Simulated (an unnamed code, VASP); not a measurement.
# TaSe2 in two plane-wave programs, part 2 of 2

One calculation is typed for both programs; each brings its own data sets. How far apart do they land? The cell is taken from a series of runs on this material, whose earlier steps may have relaxed, scaled, displaced or heated it; both programs get it as it stands.

VASP 6.6.1 and the unnamed code.

So far: Set-up; the unnamed code: relaxation of cell and atoms, PBEsol, pair 1; VASP: relaxation of cell and atoms, PBEsol, pair 1; Comparison.

## Step 5: unnamed code: relaxation of cell and atoms, PBEsol, pair 2

Level of this step: the unnamed code beside VASP: Kohn-Sham DFT, plane waves, PBEsol (unnamed code).

The relaxed volume is the usual yardstick between codes: in a stiff, nearly cubic crystal its relative difference is about their pressure difference at one cell divided by the bulk modulus.

The cell is taken from a series of runs on this material, whose earlier steps may have relaxed, scaled, displaced or heated it; both programs get it as it stands.

input.yaml reads:

```yaml
crystal:
  lattice:
    - [3.4240422685, 0.0, 0.0]
    - [-1.7120211343, 2.9653075882, 0.0]
    - [0.0, 0.0, 6.2970133631]
  atoms:
    - { symbol: Ta, position: [0.0, 0.0, 0.0] }
    - { symbol: Se, position: [0.6666666667, 0.3333333333, 0.7356075612] }
    - { symbol: Se, position: [0.3333333333, 0.6666666667, 0.2643924388] }
kpoints:
  mp_grid: { grid: [12, 12, 6] }
hamiltonian:
  xc: pbesol
scf:
  occupations: { method: gaussian, width: 0.1 }
output:
  forces: true
  stress: true
  eigenvalues: true
  write_density: true
  write_potential: true
  elf: true
  volumetric_format: npy
relax:
  adjacent_minimum: "off"
  f_tol: 0.005
  max_steps: 80
  cell: { stress_tol: 0.05 }
```

Launch:

```bash
$ dft run input.yaml --threads 4 --pin off --max-ram 10240MiB --backend cpu --events-out ev --progress --plain --runs-dir out
```

Numbers of over 12 decimals in the logs are rounded to 6 here.

The log of the run:

```text
[...]
Crystal: 3 atoms, lattice volume = 63.936 Å³
Basis set: ecut = 420 eV, 1269 PW (Γ), exchange–correlation on 48×48×90 points (8 copies of the dense FFT grid, shifted against one another)
Bands: 27, of which v1, the nominal top of the filled ones, is band 23 counted from 1 (22 counted from 0)
Symmetry: 12 space group operations
[...]
k-points: 100 of 864
[...]
--- Relaxed structure (3 steps of the walk, 2 accepted, 1 SCFs on fresh bases) ---
[...]
cell:  # Å, volume = 63.9819 Å³
    - [3.427463, 2.8896288552049233e-11, 0]
    - [-1.713732, 2.968270, 0]
    - [0, 0, 6.288989]
  atoms:
    - { symbol: Ta, position: [0, 0, 0.0] }
    - { symbol: Se, position: [0.666667, 0.333333, 0.735669] }
    - { symbol: Se, position: [0.333333, 0.666667, 0.264331] }
[key lines of the parts left out:]
SCF converged after 3 iterations
Free energy (F): -20657.367550 eV
Fermi energy:    12.116227 eV
P = ⅓ Tr σ = -0.0100 GPa (-0.100 kbar)
```

The job ended after 7.7 s (4 threads of Arm Neoverse V2, shared host; peak memory 0.48 GiB).

## Step 6: VASP: relaxation of cell and atoms, PBEsol, pair 2

The same cell, functional, mesh and smearing now go to VASP, with its own data sets.

INCAR reads:

```
SYSTEM = TaSe2
PREC = Accurate
ENCUT = 500
EDIFF = 1E-07
NELM = 120
ISMEAR = 0
SIGMA = 0.1
LREAL = .FALSE.
ALGO = Normal
GGA = PS
NBANDS = 17
LASPH = .TRUE.
LORBIT = 11
LWAVE = .FALSE.
LCHARG = .FALSE.
ISIF = 3
IBRION = 2
NSW = 80
EDIFFG = -0.005
GGA_COMPAT = .FALSE.
NELMIN = 4
KPAR = 2
```

POSCAR reads:

```
TaSe2
1.0
    3.4240420000      0.0000000000      0.0000000000
   -1.7120210000      2.9653080000      0.0000000000
    0.0000000000      0.0000000000      6.2970130000
Ta Se
1 2
Direct
    0.0000000000      0.0000000000      0.0000000000
    0.6666666667      0.3333333333      0.7356076603
    0.3333333333      0.6666666667      0.2643924985
```

KPOINTS reads:

```
Automatic mesh
0
Gamma
12 12 6
0 0 0
```

Potentials, in the order of the species: Ta_pv and Se (PBE family, release 64).

Launch:

```bash
$ mpirun -np 2 vasp_std
```

The log of the run:

```text
[banner, memory and clock lines left out]
running    2 mpi-ranks, on    1 nodes
[...]
[... a notice as in an earlier step ...]

 LDA part: xc-table for (Slater+PW92), standard interpolation
 POSCAR, INCAR and KPOINTS ok, starting setup
[...]
entering main loop
       N       E                     dE             d eps       ncg     rms          rms(c)
DAV:   1     0.142325374050E+03    0.14233E+03   -0.11030E+04  3408   0.116E+03
DAV:   2    -0.177283333631E+02   -0.16005E+03   -0.15723E+03  4511   0.283E+02
DAV:   3    -0.237305242203E+02   -0.60022E+01   -0.59663E+01  4316   0.521E+01
DAV:   4    -0.237843177646E+02   -0.53794E-01   -0.53743E-01  4433   0.528E+00
[...]
DAV:  12    -0.226900233578E+02   -0.11166E-04   -0.14828E-05  4148   0.301E-02    0.728E-03
DAV:  13    -0.226900222357E+02    0.11221E-05   -0.54379E-06  4164   0.158E-02    0.156E-03
DAV:  14    -0.226900222723E+02   -0.36572E-07   -0.52818E-07  3943   0.425E-03
   1 F= -.22690022E+02 E0= -.22686101E+02  d E =-.226900E+02
[... from here on, the cycles between the ionic steps are left out ...]
   2 F= -.22689818E+02 E0= -.22685879E+02  d E =0.204033E-03
   3 F= -.22690192E+02 E0= -.22686263E+02  d E =-.169340E-03
   4 F= -.22690239E+02 E0= -.22686303E+02  d E =-.469426E-04
   5 F= -.22690244E+02 E0= -.22686306E+02  d E =-.526262E-04
   6 F= -.22690246E+02 E0= -.22686309E+02  d E =-.198352E-05
 trial-energy change:   -0.000002  1 .order   -0.000002   -0.000003   -0.000002
 step:   2.8072(harm=  2.8072)  dis= 0.00065  next Energy=   -22.690248 (dE=-0.385E-05)
 reached required accuracy - stopping structural energy minimisation
```

OUTCAR, selected parts (step 6):

```text
  Total       -0.0051766     -0.0051766     -0.0090596      0.0000000      0.0000000      0.0000000
  in kB       -0.1293630     -0.1293630     -0.2264000      0.0000000      0.0000000      0.0000000
  external PRESSURE =      -0.1617087 kB  Pullay stress =       0.0000000 kB

 POSITION                                       TOTAL-FORCE (eV/Angst)
 -----------------------------------------------------------------------------------
      3.42992      0.00000      0.00000        -0.000000     -0.000000     -0.000000
      1.71496      0.99013      4.62870         0.000000      0.000000     -0.003068
     -0.00000      1.98027      1.66411         0.000000     -0.000000      0.003068
 -----------------------------------------------------------------------------------
    total drift:                               -0.000000     -0.000000     -0.000303

  FREE ENERGIE OF THE ION-ELECTRON SYSTEM (eV)
  ---------------------------------------------------
  free  energy   TOTEN  =       -22.6902462216 eV

  energy  without entropy=      -22.6823709004  energy(sigma->0) =      -22.68630856

[... 1 part as in an earlier step ...]

[... 3 further parts left out ...]
[key lines of the parts left out:]
E-fermi :   4.8140
```

## Step 7: Side by side

What differs besides the data sets and the points named for the pairs above, as far as they apply: the data sets hold 45 valence electrons in the unnamed code (on its default PAW (the set named soft_2) files) and 23 in VASP. Total energies have different zeros and are not compared.

Compared:

| quantity | unnamed code | VASP | difference |
| --- | --- | --- | --- |
| volume (Å³) | 63.98 | 64.11 | -0.20 % |
| edge a after relaxation, in the typed setting (Å) | 3.428 | 3.430 | -0.07 % |
| edge c after relaxation, in the typed setting (Å) | 6.289 | 6.293 | -0.06 % |

## Step 8: unnamed code: zone-centre phonons, PBEsol

Second derivatives magnify differences that forces hide, and they need a tight electronic threshold.

The cell is taken from a series of runs on this material, whose earlier steps may have relaxed, scaled, displaced or heated it; both programs get it as it stands.

input.yaml reads:

```yaml
crystal:
  lattice:
    - [3.4195930006, 0.0, 0.0]
    - [-1.7097965003, 2.9614544091, 0.0]
    - [0.0, 0.0, 6.3025478653]
  atoms:
    - { symbol: Ta, position: [0.0, 0.0, 0.0] }
    - { symbol: Se, position: [0.6666666667, 0.3333333333, 0.7353742946] }
    - { symbol: Se, position: [0.3333333333, 0.6666666667, 0.2646257054] }
kpoints:
  mp_grid: { grid: [6, 6, 3] }
hamiltonian:
  xc: pbesol
scf:
  occupations: { method: methfessel_paxton, width: 0.2 }
output:
  eigenvalues: true
phonons:
  method: dfpt
  qmesh: [2, 2, 1]
  temperatures: { t_max: 1000, t_step: 50 }
  qpath:
    path:
      - [[0.0, 0.0, 0.0], [0.5, 0.0, 0.0], [0.33333333, 0.33333333, 0.0], [0.0, 0.0, 0.0], [0.0, 0.0, 0.5], [0.5, 0.0, 0.5], [0.33333333, 0.33333333, 0.5], [0.0, 0.0, 0.5]]
      - [[0.5, 0.0, 0.5], [0.5, 0.0, 0.0]]
      - [[0.33333333, 0.33333333, 0.5], [0.33333333, 0.33333333, 0.0]]
    npoints: 10
```

Launch:

```bash
$ dft run input.yaml --threads 4 --pin off --max-ram 10240MiB --backend cpu --events-out ev --progress --plain --runs-dir out
```

The log of the run:

```text
[...]
Crystal: 3 atoms, lattice volume = 63.826 Å³
Basis set: ecut = 420 eV, 1221 PW (Γ), exchange–correlation on 48×48×90 points (8 copies of the dense FFT grid, shifted against one another)
Bands: 27, of which v1, the nominal top of the filled ones, is band 23 counted from 1 (22 counted from 0)
Symmetry: 12 space group operations
k-points: 17 of 108
[...]
largest difference from the sums on the solved wave vectors: F 1.62e-1 eV, S 2.26e-4 and C_V 6.46e-5 eV/K
  zero-point energy: 0.084166 eV/cell   skipped modes (ω ≤ 0): 3   left out of the sums: 6.89e-5 of the cell's modes: C_V's classical limit lies that fraction below 3 k_B per atom; for a crystal, a wire or a layer, F and S can be off by more, and a phonons.interpolated_qmesh denser along its periods is the remedy for the sampling
[key lines of the parts left out:]
SCF converged after 9 iterations
Free energy (F): -20657.339112 eV
Fermi energy:    12.221151 eV
```

Wall time 13 s (4 threads of Arm Neoverse V2, shared host); peak memory 0.58 GiB.

## Step 9: VASP: zone-centre phonons, PBEsol

The same cell, functional, mesh and smearing now go to VASP, with its own data sets.

INCAR reads:

```
SYSTEM = TaSe2
PREC = Accurate
ENCUT = 500
EDIFF = 1E-08
NELM = 120
ISMEAR = 1
SIGMA = 0.2
LREAL = .FALSE.
ALGO = Normal
GGA = PS
NBANDS = 17
LASPH = .TRUE.
LORBIT = 11
LWAVE = .FALSE.
LCHARG = .FALSE.
ISIF = 2
IBRION = 8
GGA_COMPAT = .FALSE.
KPAR = 2
```

POSCAR reads:

```
TaSe2
1.0
    3.4195930006      0.0000000000      0.0000000000
   -1.7097965003      2.9614544091      0.0000000000
    0.0000000000      0.0000000000      6.3025478653
Ta Se
1 2
Direct
    0.0000000000      0.0000000000      0.0000000000
    0.6666666667      0.3333333333      0.7353742946
    0.3333333333      0.6666666667      0.2646257054
```

KPOINTS reads:

```
Automatic mesh
0
Gamma
6 6 3
0 0 0
```

Launch:

```bash
$ mpirun -np 2 vasp_std
```

The log of the run:

```text
[... set-up lines as in an earlier step ...]
 entering main loop
       N       E                     dE             d eps       ncg     rms          rms(c)
DAV:   1     0.138957724275E+03    0.13896E+03   -0.11156E+04   578   0.116E+03
DAV:   2    -0.182329870140E+02   -0.15719E+03   -0.15486E+03   790   0.280E+02
DAV:   3    -0.237042715211E+02   -0.54713E+01   -0.54479E+01   742   0.506E+01
DAV:   4    -0.237503434826E+02   -0.46072E-01   -0.46042E-01   757   0.494E+00
[...]
DAV:  15    -0.226618571024E+02    0.17205E-07   -0.10845E-07   758   0.216E-03    0.471E-04
DAV:  16    -0.226618571178E+02   -0.15423E-07   -0.80344E-09   347   0.536E-04    0.301E-04
DAV:  17    -0.226618571146E+02    0.31396E-08   -0.82673E-10   314   0.217E-04
   1 F= -.22661857E+02 E0= -.22661357E+02  d E =-.149999E-02
 Linear response reoptimize wavefunctions to high precision
DAV:   1    -0.226618571137E+02    0.94701E-09   -0.10696E-10   338   0.748E-05
DAV:   2    -0.226618571137E+02   -0.45475E-10   -0.15006E-11   312   0.261E-05
 Linear response DOF=           4
 Linear response progress:
[...]
RMM:  17    -0.749558810978E-01    0.53856E-09   -0.54281E-07  1612   0.127E-04    0.289E-07
RMM:  18    -0.749558816218E-01   -0.52391E-09   -0.53819E-07  1550   0.127E-04    0.108E-07
RMM:  19    -0.749558812408E-01    0.38099E-09   -0.55643E-07  1533   0.127E-04    0.981E-08
 first order change of Fermi-energy   0.15362E-04
 force on displaced ion       2 direction 1 :  -4.160  -0.001   0.000
 Linear response progress:
  Degree of freedom:   4/  4
       N       E                     dE             d eps       ncg     rms          rms(c)
RMM:   1    -0.105313482905E+00   -0.10531E+00    0.89687E-02  1362   0.160E+00
RMM:   2    -0.104168366599E+00    0.11451E-02   -0.24907E-03  1011   0.276E-01    0.191E-01
RMM:   3    -0.104154500972E+00    0.13866E-04   -0.32086E-04   970   0.847E-02    0.129E-01
RMM:   4    -0.104223020183E+00   -0.68519E-04   -0.57032E-05   982   0.455E-02    0.696E-02
[...]
RMM:  15    -0.104292922457E+00   -0.36991E-09    0.25937E-07   597   0.152E-04    0.261E-07
RMM:  16    -0.104292922525E+00   -0.68545E-10    0.25777E-07   505   0.152E-04    0.140E-07
RMM:  17    -0.104292922401E+00    0.12481E-09    0.25539E-07   458   0.152E-04    0.434E-08
 first order change of Fermi-energy  -0.11646E+00
 force on displaced ion       2 direction 3 :   0.000  -0.000 -12.786
 Linear response finished
```

Hardware: 2 MPI ranks of Intel Xeon Platinum 8488C (Sapphire Rapids), shared host.

OUTCAR, selected parts (step 9):

```text
  Total        0.1245508      0.1245508      0.0523829      0.0000000      0.0000000      0.0000000
  in kB        3.1265209      3.1265209      1.3149345      0.0000000      0.0000000      0.0000000
  external PRESSURE =       2.5226587 kB  Pullay stress =       0.0000000 kB

 POSITION                                       TOTAL-FORCE (eV/Angst)
 -----------------------------------------------------------------------------------
      0.00000      0.00000      0.00000         0.000000      0.000000      0.000000
      1.70980      0.98715      4.63473        -0.000000     -0.000000     -0.087897
     -0.00000      1.97430      1.66782        -0.000000      0.000000      0.087897
 -----------------------------------------------------------------------------------
    total drift:                               -0.000000     -0.000000      0.000000

[... 2 further parts left out ...]
```

## Step 10: Comparison

What differs besides the data sets and the points named for the pairs above, as far as they apply: VASP's run holds the zone centre alone; the data sets hold 45 valence electrons in the unnamed code (on its default PAW (the set named soft_2) files) and 23 in VASP. Total energies have different zeros and are not compared.

Compared:

| quantity | unnamed code | VASP | difference |
| --- | --- | --- | --- |
| optical mode 1 to 2 (cm⁻¹) | 84.9 | 87.6 | -3.10 % |
| optical mode 3 to 4 (cm⁻¹) | 156.1 | 156.8 | -0.42 % |
| optical mode 5 (cm⁻¹) | 219.5 | 220.6 | -0.49 % |
| optical mode 6 (cm⁻¹) | 270.6 | 271.7 | -0.41 % |

Modes are paired by rising frequency, not by their patterns, so a pair may set unlike modes beside each other; they are those without the splitting of longitudinal modes.

## Step 11: Results

| Property | Result |
| --- | --- |
| difference in volume (relaxation of cell and atoms, PBEsol, pair 1) | -0.21 % |
| difference in volume (relaxation of cell and atoms, PBEsol, pair 2) | -0.20 % |
| r.m.s. difference of the optical zone-centre modes, each program's sorted by frequency (zone-centre phonons, PBEsol) | 1.7 cm⁻¹ |
| difference in optical mode 1 to 2 (zone-centre phonons, PBEsol) | -3.1 % |

The difference in volume is -0.21 % (relaxation of cell and atoms, PBEsol, pair 1), within the 1.2 % picked in this series as the mark of a large difference, as far as the stopping tolerances let one tell. The data sets hold unlike numbers of valence electrons (45 in the unnamed code and 23 in VASP), so part of the differences may come from the potentials. Among the rows given in per cent, the largest difference of the zone-centre phonons, PBEsol pair is in optical mode 1 to 2, -3.1 %. 1 further pair of this series is not shown here. Such differences can come from data sets, numerical settings and the points named under the comparisons, not from the functional's error against experiment.

[Lines on the potential files, build, host, timing and source positions are cut from VASP's logs without a mark.]

[Logs are printed without paths, hosts, clocks, repeated set-up lines and the standing remarks that a program may print on its own settings, such as how far it seeks lower states.]

[Hosts, paths, dates, database ids (printed as entryN), source tags and the programs' standing remarks are cut or masked in the printed files.]

[VASP runs that did not converge can be left out without a line of their own.]
